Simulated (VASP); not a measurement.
# Hf2SnC (P6_3/mmc) in VASP: notebook, part 3 of 4

VASP 6.6.1.

## 4. Single point, PBEsol (16.45 Å³/atom)

This run uses another cell than the first one, of 16.45 Å³/atom.

INCAR reads:

```
PREC     = Accurate       # precision mode
ENCUT    = 520            # plane-wave cutoff, eV
EDIFF    = 1E-6           # SCF threshold, eV
ISMEAR   = 0              # smearing method
SIGMA    = 0.1            # smearing width, eV
LREAL    = F              # projectors in reciprocal space
LASPH    = T              # aspherical terms in the spheres
NELM     = 80             # most SCF steps
ALGO     = Normal         # electronic algorithm
ISIF     = 2              # what is computed and relaxed
LWAVE    = F              # write WAVECAR
LCHARG   = T              # write CHGCAR
GGA      = PS             # functional
LELF     = T              # ELF
LVHAR    = T            
NBANDS   = 48             # bands
```

KPOINTS reads:

```
regular mesh
0
Gamma
  12 12 4
```

POSCAR reads:

```
Hf2SnC
1.0
    3.2676720964      0.0000000000      0.0000000000
   -1.6338360482      2.8298870467      0.0000000000
    0.0000000000      0.0000000000     14.2319786630
Hf Sn C
4 2 2
Direct
    0.3333333333      0.6666666667      0.0859172862
    0.6666666667      0.3333333333      0.5859172862
    0.6666666667      0.3333333333      0.9140827138
    0.3333333333      0.6666666667      0.4140827138
    0.3333333333      0.6666666667      0.7500000000
    0.6666666667      0.3333333333      0.2500000000
    0.0000000000      0.0000000000      0.0000000000
    0.0000000000      0.0000000000      0.5000000000
```

Potentials or basis: VASP PAW PBE potentials, release 64 (Hf_pv, Sn_d, C).

Command:

```bash
$ cat potpaw_PBE.64/Hf_pv/POTCAR potpaw_PBE.64/Sn_d/POTCAR potpaw_PBE.64/C/POTCAR > POTCAR
$ mpirun -np 1 vasp_std > vasp.out
```

OUTCAR:

```text
PREC = Accurate
   ENCUT = 520
   EDIFF = 1E-6
   ISMEAR = 0
   LREAL = F
   LASPH = T
   NELM = 80
   ISIF = 2
   GGA = PS

 ion  position               nearest neighbor table
   1  0.333  0.667  0.086-   7 2.25   7 2.25   7 2.25   6 3.00   6 3.00   6 3.00   3 3.09   3 3.09
                             3 3.09
   2  0.667  0.333  0.586-   8 2.25   8 2.25   8 2.25   5 3.00   5 3.00   5 3.00   4 3.09   4 3.09
                             4 3.09
   3  0.667  0.333  0.914-   7 2.25   7 2.25   7 2.25   5 3.00   5 3.00   5 3.00   1 3.09   1 3.09
                             1 3.09
   4  0.333  0.667  0.414-   8 2.25   8 2.25   8 2.25   6 3.00   6 3.00   6 3.00   2 3.09   2 3.09
                             2 3.09
   5  0.333  0.667  0.750-   2 3.00   3 3.00   2 3.00   3 3.00   2 3.00   3 3.00
   6  0.667  0.333  0.250-   1 3.00   4 3.00   1 3.00   4 3.00   1 3.00   4 3.00
   7  0.000  0.000  0.000-   1 2.25   3 2.25   1 2.25   3 2.25   3 2.25   1 2.25
   8  0.000  0.000  0.500-   2 2.25   4 2.25   4 2.25   2 2.25   2 2.25   4 2.25

  LATTYP: Found a hexagonal cell.
 ALAT       =     3.2676720964
 C/A-ratio  =     4.3553876408

  Lattice vectors:

 A1 = (   3.2676720964,   0.0000000000,   0.0000000000)
 A2 = (  -1.6338360482,   2.8298870467,   0.0000000000)
 A3 = (   0.0000000000,   0.0000000000,  14.2319786630)

Analysis of symmetry for initial positions (statically):
=====================================================================
 Subroutine PRICEL returns:
 Original cell was already a primitive cell.

 Routine SETGRP: Setting up the symmetry group for a
 hexagonal supercell.

 Subroutine GETGRP returns: Found 24 space group operations
 (whereof 12 operations were pure point group operations)
 out of a pool of 24 trial point group operations.

The static configuration has the point symmetry D_3d.
 The point group associated with its full space group is D_6h.

Analysis of symmetry for dynamics (positions and initial velocities):
=====================================================================
 Subroutine PRICEL returns:
 Original cell was already a primitive cell.

 Routine SETGRP: Setting up the symmetry group for a
 hexagonal supercell.

 Subroutine GETGRP returns: Found 24 space group operations
 (whereof 12 operations were pure point group operations)
 out of a pool of 24 trial point group operations.

The dynamic configuration has the point symmetry D_3d.
 The point group associated with its full space group is D_6h.

 Subroutine INISYM returns: Found 24 space group operations
 (whereof 12 operations are pure point group operations),
 and found     1 'primitive' translations

----------------------------------------------------------------------------------------

                                     Primitive cell

  volume of cell :     131.6051

  direct lattice vectors                    reciprocal lattice vectors
     3.267672096  0.000000000  0.000000000     0.306028258  0.176685497  0.000000000
    -1.633836048  2.829887047  0.000000000     0.000000000  0.353370994  0.000000000
     0.000000000  0.000000000 14.231978663     0.000000000  0.000000000  0.070264299

  length of vectors
     3.267672096  3.267672096 14.231978663     0.353370994  0.353370994  0.070264299

  position of ions in fractional coordinates (direct lattice)
     0.333333333  0.666666667  0.085917286
[... 70 lines left out ...]
  0.333333  0.000000  0.250000     12.000000
 [... further k-points ...]
   k-points           NKPTS =     57   k-points in BZ     NKDIM =     57   number of bands    NBANDS=     48
   number of dos      NEDOS =    301   number of ions     NIONS =      8
   total plane-waves  NPLWV =  62208
   dimension x,y,z NGX =    24 NGY =   24 NGZ =  108
   dimension x,y,z NGXF=    48 NGYF=   48 NGZF=  216
   ions per type =               4   2   2
   NGX,Y,Z   is equivalent  to a cutoff of  12.21, 12.21, 12.62 a.u.
   NGXF,Y,Z  is equivalent  to a cutoff of  24.42, 24.42, 25.23 a.u.
 SYSTEM =  unknown system
   PREC   = accura    normal or accurate (medium, high low for compatibility)
   ISTART =      0    job   : 0-new  1-cont  2-samecut
   ICHARG =      2    charge: 1-file 2-atom 10-const
   ISPIN  =      1    spin polarized calculation?
   LNONCOLLINEAR =      F non collinear calculations
   LSORBIT =      F    spin-orbit coupling
   LASPH  =      T    aspherical Exc in radial PAW
   ENCUT  =  520.0 eV  38.22 Ry    6.18 a.u.   6.08  6.08 26.46*2*pi/ulx,y,z
   NELM   =     80;   NELMIN=  2; NELMDL= -5     # of ELM steps
   EDIFF  = 0.1E-05   stopping-criterion for ELM
   LREAL  =      F    real-space projection
   EDIFFG = 0.1E-04   stopping-criterion for IOM
   NSW    =      0    number of steps for IOM
   IBRION =     -1    ionic relax: 0-MD 1-quasi-New 2-CG
   NFREE  =      0    steps in history (QN), initial steepest desc. (CG)
   ISIF   =      2    stress and relaxation
   ISYM   =      2    0-nonsym 1-usesym 2-fastsym
   POTIM  = 0.5000    time-step for ionic-motion
   TEBEG  =    0.0;   TEEND  =   0.0 temperature during run
   PSTRESS=    0.0 pullay stress
   NELECT =      76.0000    total number of electrons
   NUPDOWN=      -1.0000    fix difference up-down
   EMIN   =  10.00;   EMAX   =-10.00  energy-range for DOS
   EFERMI =   0.00;   METHOD = LEGACY
   ISMEAR =     0;   SIGMA  =   0.10  broadening in eV -4-tet -1-fermi 0-gaus
   EFERMI_NEDOS =   21; number of points for ismear=-14 and -15
   IALGO  =     38    algorithm
   IMIX   =      4    mixing-type and parameters
     AMIX     =   0.40;   BMIX     =  1.00
     AMIX_MAG =   1.60;   BMIX_MAG =  1.00
  volume/ion in A,a.u.               =      16.45       111.01
  Fermi-wavevector in a.u.,A,eV,Ry     =   1.363291  2.576245 25.287258  1.858561
  Thomas-Fermi vector in A             =   2.489706
   LORBIT       =      0    0 simple, 1 ext, 2 COOP (PROOUT), +10 PAW based schemes
   GGA     = PS    functional components
   LHFCALC =     F    Hartree Fock is set to
   AEXX    =    0.0000 exact exchange contribution
   IVDW    =     0    specifies the selected vdW correction
   LEPSILON=     F    determine dielectric tensor
   LRPA    =     F    only Hartree local field effects (RPA)
 non-spin polarized calculation
 Gauss-broadening in eV      SIGMA  =   0.10
  energy-cutoff  :      520.00
  volume of cell :      131.61
 maximum number of plane-waves:      3588
   NGX = 13   NGY = 13   NGZ = 53

 number of electron      75.9999993 magnetization

 Free energy of the ion-electron system (eV)
  ---------------------------------------------------
  ext. energy  EPLUGINS =         0.00000000
  ---------------------------------------------------
  free energy    TOTEN  =       -76.59146403 eV

  energy without entropy =      -76.56900076  energy(sigma->0) =      -76.58023240

 E-fermi :   7.7474     XC(G=0): -12.0518

 val. band max:        7.7367033079   @ k =   0.3333   0.3333   0.5000
 cond. band min:       7.7583203819   @ k =   0.1667   0.0833   0.2500
 fundamental gap:      0.0216170741
 Fermi energy:         7.7473518182

 k-point     1 :       0.0000    0.0000    0.0000
  band No.  band energies     occupation
      1     -23.0210      2.00000
      2     -23.0124      2.00000
      3     -22.4629      2.00000
      4     -22.4529      2.00000
      5     -22.3569      2.00000
      6     -22.3569      2.00000
[... 1213 lines left out ...]
     47      11.4806      0.00000
     48      11.6181      0.00000

 [... further k-points ...]

------------------------ aborting loop because EDIFF is reached ----------------------------------------

  FORCE on cell =-STRESS in cart. coord.  units (eV):
  Direction    XX          YY          ZZ          XY          YZ          ZX
  --------------------------------------------------------------------------------------
  -------------------------------------------------------------------------------------
  Total        3.7430866      3.7430866      3.6903353      0.0000000      0.0000000     -0.0000000
  in kB       45.5688005     45.5688005     44.9266005      0.0000000      0.0000000     -0.0000000
  external PRESSURE =      45.3547338 kB  Pullay stress =       0.0000000 kB

 VOLUME and BASIS-vectors are now :
 -----------------------------------------------------------------------------
  energy-cutoff  :      520.00
  volume of cell :      131.61
      direct lattice vectors                 reciprocal lattice vectors
     3.267672096  0.000000000  0.000000000     0.306028258  0.176685497  0.000000000
    -1.633836048  2.829887047  0.000000000     0.000000000  0.353370994  0.000000000
     0.000000000  0.000000000 14.231978663     0.000000000  0.000000000  0.070264299

 POSITION                                       TOTAL-FORCE (eV/Angst)
 -----------------------------------------------------------------------------------
     -0.00000      1.88659      1.22277         0.000000     -0.000000     -0.048921
      1.63384      0.94330      8.33876        -0.000000      0.000000     -0.048921
      1.63384      0.94330     13.00921        -0.000000      0.000000      0.048921
     -0.00000      1.88659      5.89322         0.000000     -0.000000      0.048921
     -0.00000      1.88659     10.67398         0.000000      0.000000      0.000000
      1.63384      0.94330      3.55799        -0.000000     -0.000000      0.000000
      0.00000      0.00000      0.00000         0.000000     -0.000000      0.000000
      0.00000      0.00000      7.11599         0.000000     -0.000000      0.000000
 -----------------------------------------------------------------------------------
    total drift:                               -0.000000      0.000000     -0.000000

  FREE ENERGIE OF THE ION-ELECTRON SYSTEM (eV)
  ---------------------------------------------------
  free  energy   TOTEN  =       -76.5914640253 eV

  energy  without entropy=      -76.5690007649  energy(sigma->0) =      -76.58023240
```

It took 2.6 min on 1 thread of Intel Xeon 6975P-C (Granite Rapids), shared host; peak memory 0.44 GiB.

What came out:

```
Free energy            : -76.5915 eV
Pressure               : 4.5 GPa
Largest force          : 0.049 eV/Å
Band gap on the k mesh : zero (bands 38 and 39 overlap by 1.74 eV)
```

Forces on the atoms (eV/Å):
```
Hf   0.000  0.000 -0.049
Hf   0.000  0.000 -0.049
Hf   0.000  0.000  0.049
Hf   0.000  0.000  0.049
Sn   0.000  0.000  0.000
Sn   0.000  0.000  0.000
C    0.000  0.000  0.000
C    0.000  0.000  0.000
```

Levels at points of the mesh, in eV from the Fermi level:
```csv
k point,band 34,band 35,band 36,band 37,band 38,band 39,band 40,band 41,band 42,band 43
"(0.00, 0.00, 0.00)",-2.56,-0.09,0.62,0.97,0.97,1.03,1.03,2.39,2.39,2.82
"(0.50, 0.00, 0.00)",-2.96,-2.24,-2.05,-2.02,-2.02,1.40,1.56,2.29,2.55,2.86
"(0.00, 0.00, 0.50)",-3.08,0.32,0.32,1.00,1.00,1.00,1.00,2.58,2.58,2.58
"(0.50, 0.00, 0.50)",-2.99,-2.14,-2.14,-2.01,-2.01,1.85,1.85,1.95,1.95,3.05
```

Caveat: the cell stands under pressure; the PAW data sets were made with another functional, which shifts forces and pressure a little; spin-orbit coupling is left out, which moves the levels of the heavy elements.

## 5. Single point, PBEsol

This run uses another cell than the first one, of 16.96 Å³/atom.

INCAR reads:

```
  PREC = Accurate
  ENCUT = 520
  EDIFF = 1E-6
  ISMEAR = 0
  SIGMA = 0.1
  LREAL = False
  LASPH = True
  NELM = 80
  ALGO = Normal
  ISIF = 2
  LWAVE = False
  LCHARG = False
  GGA = PS
  NBANDS = 48
```

KPOINTS is that of step 4.

POSCAR reads:

```
Hf2SnC
1.0
    3.3061971330      0.0000000000      0.0000000000
   -1.6530985665      2.8632507071      0.0000000000
    0.0000000000      0.0000000000     14.3322045870
Hf Sn C
4 2 2
Direct
    0.3333333333      0.6666666667      0.0850478661
    0.6666666667      0.3333333333      0.5850478661
    0.6666666667      0.3333333333      0.9149521339
    0.3333333333      0.6666666667      0.4149521339
    0.3333333333      0.6666666667      0.7500000000
    0.6666666667      0.3333333333      0.2500000000
    0.0000000000      0.0000000000      0.0000000000
    0.0000000000      0.0000000000      0.5000000000
```

Potentials or basis: VASP PAW PBE potentials, release 64 (Hf_pv, Sn_d, C).

Command:

```bash
$ cat potpaw_PBE.64/Hf_pv/POTCAR potpaw_PBE.64/Sn_d/POTCAR potpaw_PBE.64/C/POTCAR > POTCAR
$ mpirun -np 1 vasp_std > vasp.out
```

OUTCAR:

```text
PREC = Accurate
   ENCUT = 520
   EDIFF = 1E-6
   ISMEAR = 0
   LREAL = False
   LASPH = True
   NELM = 80
   ISIF = 2
   GGA = PS

 ion  position               nearest neighbor table
   1  0.333  0.667  0.085-   7 2.26   7 2.26   7 2.26   6 3.04   6 3.04   6 3.04   3 3.10   3 3.10
                             3 3.10
   2  0.667  0.333  0.585-   8 2.26   8 2.26   8 2.26   5 3.04   5 3.04   5 3.04   4 3.10   4 3.10
                             4 3.10
[... 1447 lines left out ...]
  Total       -0.2731511     -0.2731511     -0.3130206      0.0000000     -0.0000000     -0.0000000
  in kB       -3.2256145     -3.2256145     -3.6964294      0.0000000     -0.0000000     -0.0000000
  external PRESSURE =      -3.3825528 kB  Pullay stress =       0.0000000 kB

 VOLUME and BASIS-vectors are now :
 -----------------------------------------------------------------------------
  energy-cutoff  :      520.00
  volume of cell :      135.68
      direct lattice vectors                 reciprocal lattice vectors
     3.306197133  0.000000000  0.000000000     0.302462303  0.174626692  0.000000000
    -1.653098566  2.863250707  0.000000000     0.000000000  0.349253384  0.000000000
     0.000000000  0.000000000 14.332204587     0.000000000  0.000000000  0.069772936

 POSITION                                       TOTAL-FORCE (eV/Angst)
 -----------------------------------------------------------------------------------
     -0.00000      1.90883      1.21892        -0.000000     -0.000000     -0.056556
      1.65310      0.95442      8.38503         0.000000     -0.000000     -0.056556
      1.65310      0.95442     13.11328        -0.000000     -0.000000      0.056556
     -0.00000      1.90883      5.94718        -0.000000     -0.000000      0.056556
     -0.00000      1.90883     10.74915        -0.000000      0.000000      0.000000
      1.65310      0.95442      3.58305         0.000000     -0.000000      0.000000
      0.00000      0.00000      0.00000        -0.000000     -0.000000      0.000000
      0.00000      0.00000      7.16610        -0.000000     -0.000000      0.000000
 -----------------------------------------------------------------------------------
    total drift:                               -0.000000      0.000000     -0.000000

  FREE ENERGIE OF THE ION-ELECTRON SYSTEM (eV)
  ---------------------------------------------------
  free  energy   TOTEN  =       -76.6473420495 eV

  energy  without entropy=      -76.6250176119  energy(sigma->0) =      -76.63617983
```

OSZICAR:

```text
N       E                     dE             d eps       ncg     rms          rms(c)
DAV:   1     0.729879644841E+03    0.72988E+03   -0.37705E+04  5664   0.203E+03
DAV:   2     0.250624192584E+02   -0.70482E+03   -0.67846E+03  5488   0.578E+02
DAV:   3    -0.788189753776E+02   -0.10388E+03   -0.99027E+02  6480   0.168E+02
DAV:   4    -0.854626185917E+02   -0.66436E+01   -0.65271E+01  6920   0.403E+01
DAV:   5    -0.857217520376E+02   -0.25913E+00   -0.25856E+00  7184   0.823E+00    0.108E+02
DAV:   6    -0.765956006592E+02    0.91262E+01   -0.42919E+01  6416   0.212E+01    0.651E+01
DAV:   7    -0.767349193562E+02   -0.13932E+00   -0.67646E+00  6560   0.105E+01    0.173E+01
DAV:   8    -0.766620535503E+02    0.72866E-01   -0.74596E-01  6512   0.375E+00    0.322E+00
DAV:   9    -0.766491622422E+02    0.12891E-01   -0.12255E-01  7064   0.151E+00    0.143E+00
DAV:  10    -0.766474902978E+02    0.16719E-02   -0.21260E-02  6736   0.764E-01    0.586E-01
DAV:  11    -0.766473550139E+02    0.13528E-03   -0.22616E-03  6872   0.241E-01    0.184E-01
DAV:  12    -0.766473577043E+02   -0.26905E-05   -0.22694E-04  6968   0.659E-02    0.116E-01
DAV:  13    -0.766473412767E+02    0.16428E-04   -0.94508E-05  6784   0.350E-02    0.128E-02
DAV:  14    -0.766473420495E+02   -0.77276E-06   -0.98287E-06  5384   0.146E-02
   1 F= -.76647342E+02 E0= -.76636180E+02  d E =-.223244E-01
```

stdout:

```text
POSCAR found type information on POSCAR HfSnC
 POSCAR found :  3 types and       8 ions
 scaLAPACK will be used
 -----------------------------------------------------------------------------
|                                                                             |
|                                                                             |
|     You enforced a specific xc type in the INCAR file but a different       |
|     I HOPE YOU KNOW WHAT YOU ARE DOING!                                     |
|                                                                             |
 -----------------------------------------------------------------------------

 LDA part: xc-table for (Slater+PW92), standard interpolation
 POSCAR, INCAR and KPOINTS ok, starting setup
 FFT: planning ... GRIDC
 FFT: planning ... GRID_SOFT
 FFT: planning ... GRID
 WAVECAR not read
 entering main loop
```

Wall time 17 min (1 thread of Intel Xeon 8259CL, shared host); peak memory 0.49 GiB.

What came out:

| Quantity | Value |
| --- | --- |
| Free energy | -76.6473 eV |
| Pressure | -0.3 GPa |
| Largest force | 0.057 eV/Å |
| Band gap on the k mesh | zero (bands 38 and 39 overlap by 1.65 eV) |

Forces in eV/Å, atoms in the order of the input:
```
Hf   0.000  0.000 -0.057
Hf   0.000  0.000 -0.057
Hf   0.000  0.000  0.057
Hf   0.000  0.000  0.057
Sn   0.000  0.000  0.000
Sn   0.000  0.000  0.000
C    0.000  0.000  0.000
C    0.000  0.000  0.000
```

Caveat: the PAW data sets were made with another functional, which shifts forces and pressure a little; spin-orbit coupling is left out, which moves the levels of the heavy elements.

[end of part 3 of 4]

The gap in the log of VASP goes by the Fermi energy; the results here count the filled bands.